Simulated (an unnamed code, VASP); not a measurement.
**Sb2Ru in two plane-wave programs**

Wanted: the spread between two codes on one cell, functional and k mesh. The cell is taken from a series of runs on this material, whose earlier steps may have relaxed, scaled, displaced or heated it; both programs get it as it stands.

Calculated with the unnamed code; plane waves, with VASP 6.6.1 beside it; PBE with D3(BJ).

**1. Set-up**

The structure is orthorhombic, space group Pnnm (No. 58). The conventional cell has a = 5.951 Å, b = 6.674 Å, c = 3.179 Å, α = 90.00°, β = 90.00°, γ = 90.00°. Nearest to Sb lie 3 Ru at 2.63 to 2.65 Å and 1 Sb at 2.86 Å. Nearest to Ru lie 6 Sb at 2.63 to 2.65 Å. Farther neighbours are not listed.

**2. The unnamed code: relaxation of cell and atoms, PBE with D3(BJ)**

The unnamed code runs on its default PAW (the set named soft_2) files.

The relaxed volume is the usual yardstick between codes: in a stiff, nearly cubic crystal its relative difference is about their pressure difference at one cell divided by the bulk modulus.

Contents of input.yaml:

```yaml
crystal:
  lattice:
    - [5.9514, 0.0, 0.0]
    - [0.0, 6.6743, 0.0]
    - [0.0, 0.0, 3.179]
  atoms:
    - { symbol: Sb, position: [0.1812, 0.359, 0.0] }
    - { symbol: Sb, position: [0.8188, 0.641, 0.0] }
    - { symbol: Sb, position: [0.6812, 0.141, 0.5] }
    - { symbol: Sb, position: [0.3188, 0.859, 0.5] }
    - { symbol: Ru, position: [0.0, 0.0, 0.0] }
    - { symbol: Ru, position: [0.5, 0.5, 0.5] }
kpoints:
  mp_grid: { grid: [6, 6, 10] }
hamiltonian:
  xc: pbe
  dispersion: d3bj
scf:
  occupations: { method: gaussian, width: 0.01 }
output:
  forces: true
  stress: true
  eigenvalues: true
relax:
  adjacent_minimum: "off"
  f_tol: 0.005
  max_steps: 60
  cell: { stress_tol: 0.03 }
```

The run is started by

```bash
dft run input.yaml --threads 8 --pin off --max-ram 16384MiB --backend cpu --events-out ev --progress --plain --runs-dir out
```

Numbers of over 12 decimals in the logs are rounded to 6 here.

The program printed:

```text
Engine: dft, aarch64-unknown-linux-gnu
Pseudopotentials: kind: paw
Pseudopotential: Sb, paw, valence charge 15, recommended cutoff 420 eV (normal), Sb.paw
Pseudopotential: Ru, paw, valence charge 16, recommended cutoff 420 eV (normal), Ru.paw
Functional definition: PBE
  parameter kappa = 0.804
  parameter beta = 0.066725
  exchange = pbe_x(kappa = kappa, mu = beta*pi^2/3)
  correlation = pbe_c(beta = beta)
Crystal: 6 atoms, lattice volume = 126.274 Å³
Basis set: ecut = 420 eV, 2471 PW (Γ), exchange–correlation on 80×90×48 points (8 copies of the dense FFT grid, shifted against one another)
Bands: 56, of which v1, the nominal top of the filled ones, is band 46 counted from 1 (45 counted from 0)
Symmetry: 8 space group operations
Space group: Pnnm (ITA 58), of the structure as read, at distance tolerance 5.0e-5 Å
k-points: 96 of 360
Non-local potential: Sb, projectors of the file, l = 0: 2, l = 1: 2, l = 2: 2, l = 3: 2
Non-local potential: Ru, projectors of the file, l = 0: 3, l = 1: 2, l = 2: 2, l = 3: 1
PAW form: soft (Blöchl's): semilocal exchange-correlation on the pseudo side does not see the compensation charge
PAW one-centre angular grid: Sb, 590 points (default); XC on 64 Gauss nodes
PAW one-centre angular grid: Ru, 590 points (default); XC on 64 Gauss nodes
Initial density: superposition of atomic densities (neutral atoms: chi_scale 0, normalization atom), corrected by the library's trained network
Initial wavefunctions: pseudopotential atomic-orbital guess
Functional: x = pbe(κ = 0.804, μ = 0.219515), c = pbe(β = 0.066725)
SCF iter   1: F=—  HF=-37700.065080 eV  |F-HF|=—  |Δ(HF+E_count)|=         —  Δρ=3.21e-3  dr2=9.56e-3  ethr=1.77e-3  ⟨swp⟩=6.5  Hψ=20484  notcnv=0  defer=5
preconditioner: auto → Resta (q_TF=auto, 2.588 Å⁻¹)  ε∞=7.6  [insulator: Δε(μ)=0.047 eV  Ē_g=7.717 eV  σ=0.010 eV  W_gap=1.00  n_scr=38 (ndim 8)  ℏωp=19.8 eV  f_vac=0.000  D(μ)=0.01/eV (n_scr^D=0)  ε∞_Penn≈7.6]
SCF iter   2: F=—  HF=-37700.064882 eV  |F-HF|=—  |Δ(HF+E_count)|=   1.98e-4  Δρ=1.59e-3  dr2=2.51e-3  ethr=1.04e-5  ⟨swp⟩=2.5  Hψ=9519  notcnv=0  defer=249
SCF iter   3: F=—  HF=-37700.064891 eV  |F-HF|=—  |Δ(HF+E_count)|=   8.92e-6  Δρ=2.37e-4  dr2=6.36e-5  ethr=2.73e-6  ⟨swp⟩=2.0  Hψ=7594  notcnv=0  defer=249
SCF iter   4: F=—  HF=-37700.064902 eV  |F-HF|=—  |Δ(HF+E_count)|=   1.05e-5  Δρ=6.74e-5  dr2=5.06e-6  ethr=6.92e-8  ⟨swp⟩=2.0  Hψ=9334  notcnv=0  defer=249
SCF iter   5: F=—  HF=-37700.064903 eV  |F-HF|=—  |Δ(HF+E_count)|=   1.06e-6  Δρ=1.99e-5  dr2=5.05e-7  ethr=5.50e-9  ⟨swp⟩=2.9  Hψ=9222  notcnv=0  defer=249
SCF iter   6: F=-37700.064903 eV  HF=-37700.064903 eV  |F-HF|=2.90e-9  |Δ(HF+E_count)|=   2.00e-7  Δρ=4.41e-6  dr2=3.38e-8  ethr=1.09e-10  ⟨swp⟩=9.9  Hψ=21028  notcnv=0
SCF 1 converged in 6 iterations: F = -37700.064903 eV  dr2 = 3.38e-8
  greatest PAW one-centre occupation: 0.998 electrons in one spin orbital (limit 2), on the Ru atom at site 5 (counted from 0), in its partial waves of l = 0
relax step   1: F+E_penalty+E_count = -37700.06490277 eV  Δ(F+E_penalty+E_count) = +0.000e0 eV  max|allowed force component| = 1.349e-1 eV/Å  Δτ_max = 0.0000 Å  P = +0.425 GPa  Ω = 126.274 Å³  (6 SCF iters, dr2 threshold 1.00e-7 eV, accepted)
[...]
relax step   5: F+E_penalty+E_count = -37700.06828873 eV  Δ(F+E_penalty+E_count) = -3.334e-5 eV  max|allowed force component| = 3.329e-4 eV/Å  Δτ_max = 0.0009 Å  P = +0.003 GPa  Ω = 126.582 Å³  energy of the carried Pulay correction = -1.192e-4 eV  (6 SCF iters, dr2 threshold 1.62e-8 eV, accepted)
[...]
relax step   6: F+E_penalty+E_count = -37700.06839064 eV  Δ(F+E_penalty+E_count) = -1.019e-4 eV  max|allowed force component| = 3.258e-4 eV/Å  Δτ_max = 0.0000 Å  P = +0.002 GPa  Ω = 126.582 Å³  stress off target by 1.13e-2 GPa  SCF on the basis re-selected at this cell (its energy is not comparable with the rows above)  (8 SCF iters)
basis re-selected at this cell: Δ(F+E_penalty+E_count) = -1.019e-4 eV, ΔP = -0.001 GPa vs the last step (what re-selecting the basis moved, of the pressure what is left beyond the Pulay correction that the steps carried, after the strain that the cell walked since its last selection, with what the two solves' SCF thresholds leave and, on support functions, any second-order correction that the steps lacked; it is no m [...]
SCF converged after 8 iterations
Free energy (F): -37700.068391 eV
Harris-Foulkes:  -37700.068391 eV  (|F-HF|=0.00e0)
Internal energy: -37700.068382 eV  (E = F + TS)
E sigma→0 (E₀):  -37700.068387 eV
Entropy (-TS):   -0.000008 eV (-0.001 meV/atom)
Fermi energy:    14.630766 eV
--- Per-component energies (eV) ---
  E_band       = -748.462499
  E_kinetic    = 1867.859665
  E_local      = -9026.859668  (includes V_loc(G=0)·N_el)
  E_nonlocal   = 2145.163873
  E_hartree    = 3785.188840
  E_xc         = -938.362956
  E_vxc        = -868.585253  (∫ρ·V_xc dr)
  E_paw        = -25232.324025  (= ΣΔE_a)
  E_vpaw       = -2436.418426  (= ΣTr[D̂ρ^β])
  E_aug_tail   = -0.000370  (compensation charges beyond the density's cutoff)
  E_ewald      = -10297.280444
  E_disp       = -3.453297  (pairwise vdW)
  E_smearing   = -0.000008  (= −TS)
  E_closure    = -0.000000  (closes the sum)
  Σ components = -37700.068391   (vs F -37700.068391, Δ=0.00e0)
--- Forces (eV/Å), atoms counted from 1 ---
  atom   1  Sb    -0.00028476    -0.00032579     0.00000000
  atom   2  Sb     0.00028476     0.00032579     0.00000000
  atom   3  Sb    -0.00028476     0.00032579     0.00000000
  atom   4  Sb     0.00028476    -0.00032579     0.00000000
  atom   5  Ru    -0.00000000     0.00000000     0.00000000
  atom   6  Ru    -0.00000000     0.00000000     0.00000000
  max |Σ_I F_I| component: 5.65e-28 eV/Å
--- Stress (GPa, compression-positive) ---
       -0.002638       0.000000       0.000000
        0.000000      -0.003480       0.000000
        0.000000       0.000000       0.011340
  P = ⅓ Tr σ = 0.0017 GPa (0.017 kbar)
--- Band table (eV; the first three rows and the last of 96) ---
  k-point 0: bands = [... 42 lower, 13.4009, 13.8921, 13.9087, 13.9420, 16.3164, 17.0727, 18.0695, 18.5427, ... 6 higher]
  k-point 1: bands = [... 42 lower, 13.3813, 13.7284, 13.8318, 13.8682, 15.9550, 16.4598, 18.0508, 18.0775, ... 6 higher]
  k-point 2: bands = [... 42 lower, 13.2665, 13.4546, 13.6165, 13.7543, 14.8528, 16.3026, 16.3537, 17.4761, ... 6 higher]
  k-point 95: bands = [... 42 lower, 12.9984, 12.9984, 14.6165, 14.6165, 15.2343, 15.2343, 16.9590, 16.9590, ... 6 higher]
--- Relaxed structure (5 steps of the walk, 4 accepted, 1 SCFs on fresh bases) ---
  F+E_penalty+E_count = -37700.06839064 eV   max|allowed force component| = 3.258e-4 eV/Å   (the final SCF, on the basis selected at the relaxed cell)
  cell:  # Å, volume = 126.5819 Å³
    - [5.967314, 0.0, 0.0]
    - [0.0, 6.679666, 0.0]
    - [0.0, 0.0, 3.175690]
  atoms:
    - { symbol: Sb, position: [0.181008, 0.357600, 0.0] }
    - { symbol: Sb, position: [0.818992, 0.642400, 0.0] }
    - { symbol: Sb, position: [0.681008, 0.142400, 0.5] }
    - { symbol: Sb, position: [0.318992, 0.857600, 0.5] }
    - { symbol: Ru, position: [0, 0.0, 0.0] }
    - { symbol: Ru, position: [0.5, 0.500000, 0.5] }
```

It took 28 s on 8 threads of Arm Neoverse V2, shared host; peak memory 0.95 GiB.

In the SCF lines HF is the Harris–Foulkes energy and dr2 the Hartree energy of the density residual, in eV; the loop may stop once dr2 is under the threshold and the program's other checks hold. Hψ counts applications of the Hamiltonian.

**3. VASP: relaxation of cell and atoms, PBE with D3(BJ)**

The same cell, functional, mesh and smearing now go to VASP, with its own data sets.

Lines of VASP's logs that name or quote its potential files are left out.

Contents of INCAR:

```
SYSTEM = Sb2Ru
PREC = Accurate
ENCUT = 500
EDIFF = 1E-07
NELM = 120
ISMEAR = 0
SIGMA = 0.01
LREAL = .FALSE.
ALGO = Normal
GGA = PE
IVDW = 12
NBANDS = 30
LASPH = .TRUE.
LORBIT = 11
LWAVE = .FALSE.
LCHARG = .FALSE.
ISIF = 3
IBRION = 2
NSW = 80
EDIFFG = -0.005
GGA_COMPAT = .FALSE.
NELMIN = 4
KPAR = 2
```

Contents of POSCAR:

```
Sb2Ru
1.0
    5.9514000000      0.0000000000      0.0000000000
    0.0000000000      6.6743000000      0.0000000000
    0.0000000000      0.0000000000      3.1790000000
Sb Ru
4 2
Direct
    0.1812000538      0.3590000449      0.0000000000
    0.8187999462      0.6409999551      0.0000000000
    0.6812000538      0.1409999551      0.5000000000
    0.3187999462      0.8590000449      0.5000000000
    0.0000000000      0.0000000000      0.0000000000
    0.5000000000      0.5000000000      0.5000000000
```

Contents of KPOINTS:

```
Automatic mesh
0
Gamma
6 6 10
0 0 0
```

The projector-augmented-wave data sets are Sb and Ru_pv (PBE family, release 64).

The run is started by

```bash
mpirun -np 2 vasp_std
```

The program printed:

```text
[banner, memory and clock lines left out]
running    2 mpi-ranks, on    1 nodes
 distrk:  each k-point on    1 cores,    2 groups
 distr:  one band on    1 cores,    1 groups

 POSCAR found type information on POSCAR SbRu
 POSCAR found :  2 types and       6 ions
 LDA part: xc-table for (Slater+PW92), standard interpolation
 POSCAR, INCAR and KPOINTS ok, starting setup
 FFT: planning ... GRIDC
 FFT: planning ... GRID_SOFT
 FFT: planning ... GRID
 WAVECAR not read
 entering main loop
       N       E                     dE             d eps       ncg     rms          rms(c)
DAV:   1     0.377946931593E+03    0.37795E+03   -0.22695E+04  6824   0.139E+03
DAV:   2    -0.162036609178E+02   -0.39415E+03   -0.37918E+03  6604   0.342E+02
DAV:   3    -0.366346964733E+02   -0.20431E+02   -0.19375E+02  7122   0.735E+01
DAV:   4    -0.371202231591E+02   -0.48553E+00   -0.48306E+00  6620   0.120E+01
DAV:   5    -0.371337484616E+02   -0.13525E-01   -0.13522E-01  7902   0.214E+00    0.135E+01
DAV:   6    -0.365869710226E+02    0.54678E+00   -0.15051E+00  6310   0.942E+00    0.537E+00
DAV:   7    -0.364701275133E+02    0.11684E+00   -0.96399E-01  6574   0.639E+00    0.455E+00
DAV:   8    -0.363499132573E+02    0.12021E+00   -0.50064E-01  6218   0.559E+00    0.448E-01
DAV:   9    -0.363513571043E+02   -0.14438E-02   -0.23271E-02  6874   0.782E-01    0.324E-01
DAV:  10    -0.363511271419E+02    0.22996E-03   -0.24247E-03  6404   0.334E-01    0.860E-02
DAV:  11    -0.363511451267E+02   -0.17985E-04   -0.20354E-04  6524   0.934E-02    0.314E-02
DAV:  12    -0.363511356302E+02    0.94966E-05   -0.36703E-05  6592   0.379E-02    0.923E-03
DAV:  13    -0.363511352912E+02    0.33899E-06   -0.51846E-06  6898   0.144E-02    0.333E-03
DAV:  14    -0.363511350524E+02    0.23873E-06   -0.45617E-07  6190   0.344E-03    0.738E-04
DAV:  15    -0.363511349538E+02    0.98595E-07   -0.44858E-08  3336   0.121E-03
   1 F= -.39812350E+02 E0= -.39812319E+02  d E =-.398124E+02
[...]
2 F= -.39815544E+02 E0= -.39815516E+02  d E =-.319366E-02
[...]
3 F= -.39815558E+02 E0= -.39815529E+02  d E =-.320761E-02
[...]
4 F= -.39816031E+02 E0= -.39816004E+02  d E =-.473069E-03
[...]
5 F= -.39816199E+02 E0= -.39816172E+02  d E =-.641466E-03
[...]
6 F= -.39816287E+02 E0= -.39816264E+02  d E =-.878020E-04
[...]
7 F= -.39816296E+02 E0= -.39816272E+02  d E =-.970591E-04
 curvature:  -0.41 expect dE=-0.236E-04 dE for cont linesearch -0.135E-06
 trial: gam= 0.18303 g(F)=  0.214E-04 g(S)=  0.359E-04 ort = 0.104E-04 (trialstep = 0.876E+00)
 search vector abs. value=  0.722E-04
 bond charge predicted
       N       E                     dE             d eps       ncg     rms          rms(c)
DAV:   1    -0.363573891819E+02    0.12068E-03   -0.35383E-03  5904   0.372E-01    0.573E-02
DAV:   2    -0.363573312749E+02    0.57907E-04   -0.20652E-04  6728   0.110E-01    0.352E-02
DAV:   3    -0.363573132769E+02    0.17998E-04   -0.72503E-05  6404   0.655E-02    0.179E-02
DAV:   4    -0.363573065360E+02    0.67409E-05   -0.20217E-05  6562   0.302E-02    0.443E-03
DAV:   5    -0.363573066110E+02   -0.75024E-07   -0.17654E-06  7366   0.730E-03    0.316E-03
DAV:   6    -0.363573066348E+02   -0.23801E-07   -0.63078E-08  3284   0.197E-03
   8 F= -.39816364E+02 E0= -.39816343E+02  d E =-.682570E-04
 trial-energy change:   -0.000068  1 .order   -0.000030   -0.000052   -0.000009
 step:   0.9023(harm=  1.0475)  dis= 0.00045  next Energy=   -39.816365 (dE=-0.684E-04)
 reached required accuracy - stopping structural energy minimisation
```

OUTCAR, selected parts (step 3):

```text
ion  position               nearest neighbor table
   1  0.181  0.359  0.000-   5 2.63   6 2.65   6 2.65   2 2.86   3 3.67   3 3.67   3 3.67   3 3.67

  LATTYP: Found a simple orthorhombic cell.
 ALAT       =     3.1790000000
 B/A-ratio  =     1.8720981441
 C/A-ratio  =     2.0994966971

 Subroutine GETGRP returns: Found  8 space group operations
 (whereof  4 operations were pure point group operations)

The static configuration has the point symmetry C_2h.
 The point group associated with its full space group is D_2h.

 Found     96 irreducible k-points:

   k-points           NKPTS =     96   k-points in BZ     NKDIM =     96   number of bands    NBANDS=     30

   dimension x,y,z NGX =    48 NGY =   50 NGZ =   24
   dimension x,y,z NGXF=    96 NGYF=  100 NGZF=   48

   ENCUT  =  500.0 eV  36.75 Ry    6.06 a.u.  10.85 12.17  5.80*2*pi/ulx,y,z

   NELECT =      48.0000    total number of electrons

 k-points in reciprocal lattice and weights: Automatic mesh
   0.00000000  0.00000000  0.00000000       0.003
   0.16666667  0.00000000  0.00000000       0.006
   0.33333333  0.00000000  0.00000000       0.006
   0.50000000  0.00000000  0.00000000       0.003
   0.00000000  0.16666667  0.00000000       0.006
   0.16666667  0.16666667  0.00000000       0.011
   0.33333333  0.16666667  0.00000000       0.011
   0.50000000  0.16666667  0.00000000       0.006
   0.00000000  0.33333333  0.00000000       0.006
[...]
0.33333333  0.50000000  0.50000000       0.006
   0.50000000  0.50000000  0.50000000       0.003

 Edisp (eV)   -3.45879

 average (electrostatic) potential at core
       1 -82.8783       2 -82.8783       3 -82.8783       4 -82.8783       5 -69.5569
       6 -69.5569

 E-fermi :   9.6983

 k-point     1 :       0.0000    0.0000    0.0000
  band No.  band energies     occupation
    ...
     20       7.9646      2.00000
     21       8.4663      2.00000
     22       8.9597      2.00000
     23       8.9693      2.00000
     24       9.0026      2.00000
     25      11.3928      0.00000
     26      12.1398      0.00000
     27      13.1355      0.00000
     28      13.6124      0.00000
     29      14.3797      0.00000
    ...

 k-point     2 :       0.1667    0.0000    0.0000
  band No.  band energies     occupation
    ...
     20       7.9538      2.00000
     21       8.7446      2.00000
     22       8.8984      2.00000
     23       8.9461      2.00000
     24       8.9851      2.00000
     25      11.4864      0.00000
     26      12.3735      0.00000
     27      13.0653      0.00000
     28      13.2368      0.00000
     29      14.5190      0.00000
    ...

 k-point     3 :       0.3333    0.0000    0.0000
  band No.  band energies     occupation
    ...
     20       7.9886      2.00000
     21       8.8049      2.00000
     22       8.9125      2.00000
     23       8.9455      2.00000
     24       9.0997      2.00000
     25      11.8897      0.00000
     26      12.4367      0.00000
     27      13.0137      0.00000
     28      13.4056      0.00000
     29      14.4477      0.00000
    ...

 Edisp (eV)   -3.45906

  Total      -0.00384     0.00288    -0.00050     0.00000     0.00000     0.00000
  in kB      -0.04865     0.03651    -0.00633     0.00000     0.00000     0.00000
  external pressure =       -0.01 kB  Pullay stress =        0.00 kB

  energy-cutoff  :      500.00
  volume of cell :      126.33
      direct lattice vectors                 reciprocal lattice vectors
     5.963301434 -0.000000000  0.000000000     0.167692345 -0.000000000  0.000000000
     0.000000000  6.673777564  0.000000000     0.000000000  0.149840175  0.000000000
     0.000000000  0.000000000  3.174393026     0.000000000  0.000000000  0.315020853

 POSITION                                       TOTAL-FORCE (eV/Angst)
 -----------------------------------------------------------------------------------
      1.08134      2.38481      0.00000        -0.003554     -0.001330      0.000000
      4.88196      4.28896      3.17439         0.003554      0.001330      0.000000
      4.06299      0.95208      1.58720        -0.003554      0.001330      0.000000
      1.90031      5.72170      1.58720         0.003554     -0.001330      0.000000
      5.96330     -0.00000      0.00000         0.000000      0.000000      0.000000
      2.98165      3.33689      1.58720         0.000000      0.000000      0.000000
 -----------------------------------------------------------------------------------
    total drift:                                0.000000     -0.000000      0.000000

  FREE ENERGIE OF THE ION-ELECTRON SYSTEM (eV)
  ---------------------------------------------------
  free  energy   TOTEN  =       -39.8163644691 eV

  energy  without entropy=      -39.8163207724  energy(sigma->0) =      -39.81634262

 reached required accuracy - stopping structural energy minimisation

 total charge
# of ion       s       p       d       tot
------------------------------------------
    1        1.144   1.238   0.071   2.454
    2        1.144   1.238   0.071   2.454
    3        1.144   1.238   0.071   2.454
    4        1.144   1.238   0.071   2.454
    5        0.307   6.253   6.168  12.728
    6        0.307   6.253   6.168  12.728
--------------------------------------------------
tot          5.192  17.459  12.621  35.272

[... 3 further parts left out ...]
```

The run keeps the 8 symmetry operations of its start, so it cannot find a distortion of lower symmetry.

**4. Comparison**

Known differences besides the potentials themselves: the data sets hold 92 valence electrons in the unnamed code (on its default PAW (the set named soft_2) files) and 48 in VASP; the cutoff is 420 eV in the unnamed code and 500 eV in VASP; the unnamed code adds a Pulay correction to the stress that steers its cell, VASP none. Total energies have different zeros and are not compared.

Compared:

```tsv
quantity	unnamed code	VASP	difference
volume (Å³)	126.58	126.33	+0.20 %
edge a after relaxation, in the typed setting (Å)	5.967	5.963	+0.07 %
edge b after relaxation, in the typed setting (Å)	6.680	6.674	+0.09 %
edge c after relaxation, in the typed setting (Å)	3.176	3.174	+0.04 %
```

Our record labels this cell a metal in VASP alone; each run is judged by its own test, so with a small gap or wide smearing the label says little about the levels.

**5. What came out**

```json
{
 "difference in volume (relaxation of cell and atoms, PBE with D3(BJ))": "0.20 %"
}
```

**Reading.** The difference in volume is 0.20 % (relaxation of cell and atoms, PBE with D3(BJ)), within the 1.2 % picked in this series as the mark of a large difference, as far as the stopping tolerances let one tell. The data sets hold unlike numbers of valence electrons (92 in the unnamed code and 48 in VASP), so part of the differences may come from the potentials. 1 further pair of this series is not shown here. Such differences can come from data sets, numerical settings and the points named under the comparisons, not from the functional's error against experiment.

[Lines on the potential files, build, host, timing and source positions are cut from VASP's logs without a mark.]

[Logs are printed without paths, hosts, clocks, repeated set-up lines and the standing remarks that a program may print on its own settings, such as how far it seeks lower states.]

[Hosts, paths, dates, database ids (printed as entryN), source tags and the programs' standing remarks are cut or masked in the printed files.]

[VASP runs that did not converge can be left out without a line of their own.]
